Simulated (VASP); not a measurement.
## AlN: energy above the lowest point, EXX against volume, fitted and tested on a withheld row

The database entry behind the starting cell differs from later determinations by our own check (inner coordinate u about 0.002 short), so it need not match the best structure at ambient conditions.

System: AlN, 2 Al and 2 N in the cell, space group P6_3mc. From the study “AlN: exact exchange and RPA correlation”.

Method: exact exchange and RPA correlation on LDA orbitals, beside r2SCAN, beside HSE06; plane waves and PAW (VASP 6.6.1). LDA puts the volume 4.1 % below EXX+RPA, at roughly 1/366 of its cost. r2SCAN puts the volume 2.8 % below EXX+RPA, at roughly 1/104 of its cost. HSE06 puts the volume 3.2 % below EXX+RPA, at roughly 1/6 of its cost. Exact exchange and correlation are taken on one coarse mesh and aren't self-consistent; the correlation energy is extrapolated in the response cutoff by the program, which at the first volume adds -772 meV an atom to the value at the highest cutoff and varies with the volume; a small fit error says nothing about that part. NBANDS follows the largest plane-wave count of any k point, which rises in steps with the volume.

The table, with one value held back:

```csv
volume (Å³/atom),"energy above the lowest point, EXX (meV/atom)"
9.6146,29.90
10.033,?
10.346,0.00
10.66,11.59
11.078,45.24
```

Q: Choose a law, fit it, and give the withheld energy above the lowest point, EXX (volume = 10.033 Å³/atom).

**Law.** Energy against volume follows the Birch–Murnaghan form, which is a polynomial in the Eulerian strain: second order (which fixes B′ at 4), a parabola in t = (V/10.346)^(−2/3) − 1. In symbols, E = c0 + c1 t + c2 t², with energy above the lowest point, EXX in meV/atom.

**Fit.** Least squares on 4 rows gives c0 = -0.048147, c1 = -256.3 and c2 = 17054.2.

```csv
volume (Å³/atom),t,computed,fit,computed − fit
9.6146,0.050092,29.90,29.906,-0.006
10.346,0,0.00,-0.048,0.048
10.66,-0.019735,11.59,11.652,-0.062
11.078,-0.044551,45.24,45.220,0.020
```

The slope vanishes at t = 0.007514, so the minimum lies at V = 10.346 × (1 + t)^(−3/2) = 10.23 Å³/atom. There B = V d²E/dV² = (4/9)(1 + t)² (d²E/dt²) / V = 241 GPa.

Shape and fractional positions are held, so this modulus can lie above that of a cell free to relax.

**Prediction.** At volume = 10.033 Å³/atom, t = 0.020691, so the law predicts 1.950 meV/atom. The computed value is 2.12 meV/atom, 0.170 above the prediction. The row lies between fitted rows, so this is an interpolation.

Wall times in the study that this comes from, which may hold more runs than are used here (VASP, LDA, AlN, 4 atoms, k-mesh 6×6×4, cutoff 570 eV), all on 4 MPI ranks of Intel Xeon Platinum 8259CL at 2.50GHz (Skylake/Cascade Lake), shared host:

| run | bands | screening cutoff | runs | wall time |
| --- | --- | --- | --- | --- |
| SCF | – | – | 9 | 3.4 to 6.8 s each |
| empty bands | – | – | 5 | 36 to 68 s each |
| ALGO = ACFDT | 1200 | 160 eV | 1 | 22 min |
| ALGO = ACFDT | 1252 | 160 eV | 1 | 22 min |
| ALGO = ACFDT | 1296 | 160 eV | 1 | 25 min |
| ALGO = ACFDT | 1332 | 160 eV | 1 | 28 min |
| ALGO = ACFDT | 1380 | 160 eV | 1 | 33 min |

Each time is that of one step. Some steps read the files of earlier runs, which need not all be listed here.

[Lines on the potential files, build, host, timing and source positions are cut from VASP's logs without a mark.]

[Logs are printed without paths, hosts, clocks, repeated set-up lines and the standing remarks that a program may print on its own settings, such as how far it seeks lower states.]

[Hosts, paths, dates, database ids (printed as entryN), source tags and the programs' standing remarks are cut or masked in the printed files.]

[Pressures printed for these runs are not shown converged in the cutoff: they can be off by several GPa and have the wrong sign.]
